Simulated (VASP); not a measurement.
# Band gap of TeO2 at several levels of theory, part 3 of 3

How does the band gap of TeO2 depend on the functional? The starting structure is a measured crystal structure from the Crystallography Open Database. The atoms were first relaxed with LDA in that cell, in a run that isn't shown, and the relaxed structure is the one below. Meshes and data sets differ where the inputs say so.

VASP 6.6.1.

Results so far: LDA 2.880 eV; PBE 2.959 eV; r2SCAN 3.341 eV; TB-mBJ 3.750 eV; LDA + spin-orbit coupling 2.795 eV.

## (7) Bands with r2SCAN + spin-orbit coupling

Level of this step: r2SCAN, spin-orbit coupling; plane waves and PAW (Te, O) (VASP).

Input file INCAR:

```
SYSTEM = TeO2
PREC = Accurate
ENCUT = 460
EDIFF = 1E-06
NELM = 100
ISMEAR = 0
SIGMA = 0.03
LREAL = .FALSE.
ALGO = Normal
METAGGA = R2SCAN
LASPH = .TRUE.
LNONCOLLINEAR = .TRUE.
MAGMOM = 0 0 0 0 0 0 0 0 0 0 0 0 0 0 0 0 0 0 0 0 0 0 0 0 0 0 0 0 0 0 0 0 0 0 0 0
NBANDS = 96
GGA_COMPAT = .FALSE.
LSORBIT = .TRUE.
LORBIT = 11
LWAVE = .FALSE.
LCHARG = .FALSE.
KPAR = 8
NCORE = 2
```

Input file POSCAR:

```
TeO2
1.0
    4.8082000000      0.0000000000      0.0000000000
    0.0000000000      4.8082000000      0.0000000000
    0.0000000000      0.0000000000      7.6120000000
Te O
4 8
Direct
    0.5234175013      0.4765824987      0.7500000000
    0.9765824987      0.9765824987      0.5000000000
    0.4765824987      0.5234175013      0.2500000000
    0.0234175013      0.0234175013      0.0000000000
    0.2547656940      0.1401051468      0.8108979313
    0.3598948532      0.7547656940      0.0608979313
    0.7452343060      0.8598948532      0.3108979313
    0.6401051468      0.2452343060      0.5608979313
    0.7547656940      0.3598948532      0.9391020687
    0.8598948532      0.7452343060      0.6891020687
    0.2452343060      0.6401051468      0.4391020687
    0.1401051468      0.2547656940      0.1891020687
```

Input file KPOINTS:

```
Automatic mesh
0
Gamma
4 4 4
0 0 0
```

Input file KPOINTS_OPT:

```
Line mode
8
Line-mode
Reciprocal
  0.00000000   0.00000000   0.00000000 GAMMA
  0.00000000   0.50000000   0.00000000 X

  0.00000000   0.50000000   0.00000000 X
  0.50000000   0.50000000   0.00000000 M

  0.50000000   0.50000000   0.00000000 M
  0.00000000   0.00000000   0.00000000 GAMMA

  0.00000000   0.00000000   0.00000000 GAMMA
  0.00000000   0.00000000   0.50000000 Z

  0.00000000   0.00000000   0.50000000 Z
  0.00000000   0.50000000   0.50000000 R

  0.00000000   0.50000000   0.50000000 R
  0.50000000   0.50000000   0.50000000 A

  0.50000000   0.50000000   0.50000000 A
  0.00000000   0.00000000   0.50000000 Z

  0.00000000   0.50000000   0.00000000 X
  0.00000000   0.50000000   0.50000000 R

  0.50000000   0.50000000   0.00000000 M
  0.50000000   0.50000000   0.50000000 A
```

The projector-augmented-wave data sets are Te and O (PBE family, release 64).

Command:

```sh
> mpirun -np 16 vasp_ncl
```

What it wrote:

```text
[... set-up lines as in an earlier step ...]
 entering main loop
       N       E                     dE             d eps       ncg     rms          rms(c)
DAV:   1     0.335445943719E+03    0.33545E+03   -0.33759E+04  3456   0.127E+03
DAV:   2    -0.158358836598E+03   -0.49380E+03   -0.47155E+03  4304   0.292E+02
DAV:   3    -0.198688091327E+03   -0.40329E+02   -0.39629E+02  4016   0.869E+01
DAV:   4    -0.199424379852E+03   -0.73629E+00   -0.72819E+00  4128   0.120E+01
[...]
DAV:  14    -0.162878408375E+03   -0.19000E-04   -0.20097E-05  3576   0.257E-02    0.717E-02
DAV:  15    -0.162878406597E+03    0.17778E-05   -0.33699E-05  3832   0.347E-02    0.137E-02
DAV:  16    -0.162878406072E+03    0.52431E-06   -0.32907E-06  3272   0.814E-03
   1 F= -.16287841E+03 E0= -.16287841E+03  d E =-.700766E-20  mag=    -0.0000     0.0000     0.0000
 Start KPOINTS_OPT (optional k-point list driver)
k-point batch [1-18\72]
       N       E                     dE             ncg
DAV:   1     0.567336912927E+04   -0.15983E+05     3456
DAV:   2    -0.284131226682E+04   -0.85147E+04     4360
DAV:   3    -0.351197210715E+04   -0.67066E+03     4032
DAV:   4    -0.352494334898E+04   -0.12971E+02     4208
DAV:   5    -0.352522617781E+04   -0.28283E+00     3896
DAV:   6    -0.352523513358E+04   -0.89558E-02     4032
DAV:   7    -0.352523545736E+04   -0.32377E-03     3896
DAV:   8    -0.352523547208E+04   -0.14722E-04     3528
DAV:   9    -0.352523547274E+04   -0.66718E-06     2488
[...]
k-point batch [55-72\72]
       N       E                     dE             ncg
DAV:   1     0.573056976730E+04   -0.22265E+05     3456
DAV:   2    -0.282405149623E+04   -0.85546E+04     4400
DAV:   3    -0.350107175888E+04   -0.67702E+03     4024
DAV:   4    -0.351386565370E+04   -0.12794E+02     4176
DAV:   5    -0.351411463316E+04   -0.24898E+00     3848
DAV:   6    -0.351412197768E+04   -0.73445E-02     3944
DAV:   7    -0.351412226599E+04   -0.28831E-03     3848
DAV:   8    -0.351412227888E+04   -0.12888E-04     3376
DAV:   9    -0.351412227951E+04   -0.62961E-06     2376
```

Run time: 6.9 min. Hardware: 16 MPI ranks of Intel Xeon 6975P-C (Granite Rapids), shared host; peak memory 10 GiB; 88 min of CPU time.

Parts of OUTCAR (step 7):

```text
  Total       -0.8884864     -0.8884864     -2.8269004      0.0000000      0.0000000     -0.0000000
  in kB       -8.0890501     -8.0890501    -25.7369611      0.0000000      0.0000000     -0.0000000
  external PRESSURE =     -13.9716871 kB  Pullay stress =       0.0000000 kB

 POSITION                                       TOTAL-FORCE (eV/Angst)
 -----------------------------------------------------------------------------------
      2.51670      2.29150      5.70900         0.199639     -0.199639     -0.000000
      4.69560      4.69560      3.80600        -0.199639     -0.199639     -0.000000
      2.29150      2.51670      1.90300        -0.199639      0.199639     -0.000000
      0.11260      0.11260      0.00000         0.199639      0.199639     -0.000000
      1.22496      0.67365      6.17256        -0.091385     -0.050024      0.265108
      1.73045      3.62906      0.46356         0.050024     -0.091385      0.265108
      3.58324      4.13455      2.36656         0.091385      0.050024      0.265108
      3.07775      1.17914      4.26956        -0.050024      0.091385      0.265108
      3.62906      1.73045      7.14844        -0.091385      0.050024     -0.265108
      4.13455      3.58324      5.24544         0.050024      0.091385     -0.265108
      1.17914      3.07775      3.34244         0.091385     -0.050024     -0.265108
      0.67365      1.22496      1.43944        -0.050024     -0.091385     -0.265108
 -----------------------------------------------------------------------------------
    total drift:                                0.000000     -0.000000     -0.000000

  FREE ENERGIE OF THE ION-ELECTRON SYSTEM (eV)
  ---------------------------------------------------
[...]
1        0.000   0.000  -0.000   0.000
    2       -0.000  -0.000   0.000  -0.000
    3       -0.000  -0.000   0.000  -0.000
    4        0.000   0.000  -0.000   0.000
    5        0.000  -0.000   0.000  -0.000
    6        0.000   0.000   0.000   0.000
    7       -0.000   0.000   0.000   0.000
    8       -0.000  -0.000   0.000  -0.000
    9        0.000  -0.000   0.000  -0.000
   10        0.000   0.000   0.000   0.000
   11       -0.000   0.000   0.000   0.000
   12       -0.000  -0.000   0.000  -0.000
--------------------------------------------------
tot          0.000  -0.000   0.000   0.000

 magnetization (y)
# of ion       s       p       d       tot
------------------------------------------
    1       -0.000  -0.000   0.000  -0.000
    2       -0.000  -0.000   0.000  -0.000
    3        0.000   0.000  -0.000   0.000
    4        0.000   0.000  -0.000   0.000
    5       -0.000  -0.000   0.000  -0.000
    6        0.000  -0.000   0.000  -0.000
    7        0.000   0.000   0.000   0.000
    8       -0.000   0.000   0.000   0.000
    9        0.000   0.000   0.000   0.000
   10       -0.000   0.000   0.000   0.000
   11       -0.000  -0.000   0.000  -0.000
   12        0.000  -0.000   0.000  -0.000
--------------------------------------------------
tot         -0.000  -0.000   0.000  -0.000

 magnetization (z)
# of ion       s       p       d       tot
------------------------------------------
    1        0.000   0.000  -0.000   0.000
    2       -0.000   0.000   0.000  -0.000
    3       -0.000   0.000   0.000   0.000
    4        0.000   0.000   0.000   0.000
    5        0.000   0.000   0.000   0.000
    6        0.000   0.000   0.000   0.000
    7        0.000   0.000   0.000   0.000
    8        0.000   0.000   0.000   0.000
    9       -0.000  -0.000   0.000  -0.000
   10       -0.000  -0.000   0.000  -0.000
   11       -0.000  -0.000   0.000  -0.000
   12       -0.000  -0.000   0.000  -0.000
--------------------------------------------------
tot          0.000  -0.000  -0.000  -0.000

[... 2 parts as in an earlier step ...]

[... 1 further part left out ...]
[key lines of the parts left out:]
E-fermi :   4.7734
```

r2SCAN + spin-orbit coupling gives a least gap of 3.262 eV, and a least direct gap of 3.348 eV. The least gap is -0.079 eV from that of r2SCAN.

## (8) Bands with TB-mBJ + spin-orbit coupling

INCAR: that of step 7 with these lines changed.

```diff
@@ -4,3 +4,3 @@
 EDIFF = 1E-06
-NELM = 100
+NELM = 150
 ISMEAR = 0
@@ -9,3 +9,3 @@
 ALGO = Normal
-METAGGA = R2SCAN
+METAGGA = MBJ
 LASPH = .TRUE.
```

POSCAR is that of step 7.

KPOINTS is that of step 7.

KPOINTS_OPT is that of step 7.

Command:

```sh
> mpirun -np 16 vasp_ncl
```

What it wrote:

```text
[... set-up lines as in an earlier step ...]
 entering main loop
       N       E                     dE             d eps       ncg     rms          rms(c)
DAV:   1     0.184918349567E+04    0.18492E+04   -0.33163E+04  3456   0.125E+03
DAV:   2     0.136242285654E+04   -0.48676E+03   -0.46513E+03  4272   0.289E+02
DAV:   3     0.132112139287E+04   -0.41301E+02   -0.40582E+02  4024   0.871E+01
DAV:   4     0.132032959354E+04   -0.79180E+00   -0.78260E+00  4128   0.120E+01
[...]
DAV:  48     0.135238575358E+04   -0.87543E-05   -0.14854E-11  1728   0.151E-05    0.136E-05
DAV:  49     0.135238574948E+04   -0.40980E-05   -0.13081E-11  1728   0.997E-06    0.114E-05
DAV:  50     0.135238574848E+04   -0.99839E-06   -0.82457E-12  1728   0.425E-06
   1 F= 0.13523857E+04 E0= 0.13523857E+04  d E =-.798425E-12  mag=     0.0000     0.0000    -0.0000
 Start KPOINTS_OPT (optional k-point list driver)
k-point batch [1-18\72]
       N       E                     dE             ncg
DAV:   1     0.715163271182E+04   -0.14505E+05     3456
DAV:   2    -0.148489484269E+04   -0.86365E+04     4376
DAV:   3    -0.213721818977E+04   -0.65232E+03     3976
DAV:   4    -0.214948725768E+04   -0.12269E+02     4112
DAV:   5    -0.214973517598E+04   -0.24792E+00     3864
DAV:   6    -0.214974157422E+04   -0.63982E-02     3984
DAV:   7    -0.214974180104E+04   -0.22682E-03     3872
DAV:   8    -0.214974181008E+04   -0.90355E-05     3424
DAV:   9    -0.214974181047E+04   -0.38770E-06     2456
[...]
k-point batch [55-72\72]
       N       E                     dE             ncg
DAV:   1     0.720214559350E+04   -0.20794E+05     3456
DAV:   2    -0.147181703289E+04   -0.86740E+04     4424
DAV:   3    -0.212813345659E+04   -0.65632E+03     3968
DAV:   4    -0.214012352373E+04   -0.11990E+02     4136
DAV:   5    -0.214034357198E+04   -0.22005E+00     3824
DAV:   6    -0.214034922087E+04   -0.56489E-02     3920
DAV:   7    -0.214034941185E+04   -0.19098E-03     3824
DAV:   8    -0.214034941908E+04   -0.72227E-05     3312
DAV:   9    -0.214034941937E+04   -0.29519E-06     2328
```

Wall time 5 min (16 MPI ranks); peak memory 10 GiB.

From OUTCAR (step 8):

```text
  Total       33.9842502     33.9842502     31.4191895      0.0000000      0.0000000      0.0000000
  in kB      309.4029481    309.4029481    286.0498554      0.0000000      0.0000000      0.0000000
  external PRESSURE =     301.6185839 kB  Pullay stress =       0.0000000 kB

 POSITION                                       TOTAL-FORCE (eV/Angst)
 -----------------------------------------------------------------------------------
      2.51670      2.29150      5.70900        -4.034473      4.034473      0.000000
      4.69560      4.69560      3.80600         4.034473      4.034473      0.000000
      2.29150      2.51670      1.90300         4.034473     -4.034473      0.000000
      0.11260      0.11260      0.00000        -4.034473     -4.034473      0.000000
      1.22496      0.67365      6.17256         0.569578     -0.344536     -1.824143
      1.73045      3.62906      0.46356         0.344536      0.569578     -1.824143
      3.58324      4.13455      2.36656        -0.569578      0.344536     -1.824143
      3.07775      1.17914      4.26956        -0.344536     -0.569578     -1.824143
      3.62906      1.73045      7.14844         0.569578      0.344536      1.824143
      4.13455      3.58324      5.24544         0.344536     -0.569578      1.824143
      1.17914      3.07775      3.34244        -0.569578     -0.344536      1.824143
      0.67365      1.22496      1.43944        -0.344536      0.569578      1.824143
 -----------------------------------------------------------------------------------
    total drift:                                0.000000     -0.000000     -0.000000

  FREE ENERGIE OF THE ION-ELECTRON SYSTEM (eV)
  ---------------------------------------------------
[...]
1       -0.000  -0.000   0.000  -0.000
    2        0.000   0.000  -0.000   0.000
    3        0.000   0.000  -0.000   0.000
    4       -0.000  -0.000   0.000  -0.000
    5       -0.000  -0.000   0.000  -0.000
    6        0.000  -0.000   0.000  -0.000
    7        0.000   0.000   0.000   0.000
    8       -0.000   0.000   0.000   0.000
    9       -0.000  -0.000   0.000  -0.000
   10        0.000  -0.000   0.000  -0.000
   11        0.000   0.000   0.000   0.000
   12       -0.000   0.000   0.000   0.000
--------------------------------------------------
tot         -0.000  -0.000  -0.000  -0.000

 magnetization (y)
# of ion       s       p       d       tot
------------------------------------------
    1        0.000   0.000  -0.000   0.000
    2        0.000   0.000  -0.000   0.000
    3       -0.000  -0.000   0.000  -0.000
    4       -0.000  -0.000   0.000  -0.000
    5       -0.000   0.000   0.000   0.000
    6       -0.000  -0.000   0.000  -0.000
    7        0.000  -0.000   0.000  -0.000
    8        0.000   0.000   0.000   0.000
    9        0.000  -0.000   0.000  -0.000
   10        0.000   0.000   0.000   0.000
   11       -0.000   0.000   0.000   0.000
   12       -0.000  -0.000   0.000  -0.000
--------------------------------------------------
tot          0.000   0.000  -0.000   0.000

 magnetization (z)
# of ion       s       p       d       tot
------------------------------------------
    1        0.000   0.000   0.000   0.000
    2        0.000   0.000  -0.000  -0.000
    3        0.000   0.000   0.000   0.000
    4        0.000   0.000   0.000   0.000
    5        0.000  -0.000   0.000  -0.000
    6        0.000  -0.000   0.000  -0.000
    7        0.000  -0.000   0.000  -0.000
    8        0.000  -0.000   0.000  -0.000
    9       -0.000   0.000   0.000   0.000
   10       -0.000   0.000   0.000   0.000
   11       -0.000   0.000   0.000   0.000
   12       -0.000   0.000   0.000   0.000
--------------------------------------------------
tot          0.000  -0.000   0.000   0.000

[... 2 parts as in an earlier step ...]

[... 1 further part left out ...]
[key lines of the parts left out:]
E-fermi :   5.7480
```

TB-mBJ + spin-orbit coupling gives a least gap of 3.666 eV, and a least direct gap of 3.715 eV. The least gap is -0.084 eV from that of TB-mBJ.

## (9) Comparison

```tsv
level	gap (eV)	least direct gap (eV)	mesh	core minutes
LDA	2.88	2.964	4×4×4	9.33
PBE	2.959	3.037	4×4×4	10.1
r2SCAN	3.341	3.417	4×4×4	26.4
TB-mBJ	3.75	3.801	4×4×4	22.4
LDA + spin-orbit coupling	2.795	2.887	4×4×4	33.1
r2SCAN + spin-orbit coupling	3.262	3.348	4×4×4	110.0
TB-mBJ + spin-orbit coupling	3.666	3.715	4×4×4	79.7
```

Core minutes are wall time times ranks of the run shown, on a shared host.

## (10) Outcome

| Quantity | Value |
| --- | --- |
| gap, LDA | 2.880 eV |
| gap, PBE | 2.959 eV |
| gap, r2SCAN | 3.341 eV |
| gap, TB-mBJ | 3.750 eV |
| gap, LDA + spin-orbit coupling | 2.795 eV |
| gap, r2SCAN + spin-orbit coupling | 3.262 eV |
| gap, TB-mBJ + spin-orbit coupling | 3.666 eV |

Without spin-orbit coupling the gap of TeO2 runs from 2.880 eV (LDA) to 3.750 eV (TB-mBJ). Spin-orbit coupling changes the LDA gap by -0.085 eV. Spin-orbit coupling changes the r2SCAN gap by -0.079 eV. Spin-orbit coupling changes the TB-mBJ gap by -0.084 eV. These are gaps between Kohn-Sham or generalised Kohn-Sham levels of a static lattice, without excitons or temperature. Further runs on this material are not shown.

[Lines on the potential files, build, host, timing and source positions are cut from VASP's logs without a mark.]

[Logs are printed without paths, hosts, clocks, repeated set-up lines and the standing remarks that a program may print on its own settings, such as how far it seeks lower states.]

[Hosts, paths, dates, database ids (printed as entryN), source tags and the programs' standing remarks are cut or masked in the printed files.]
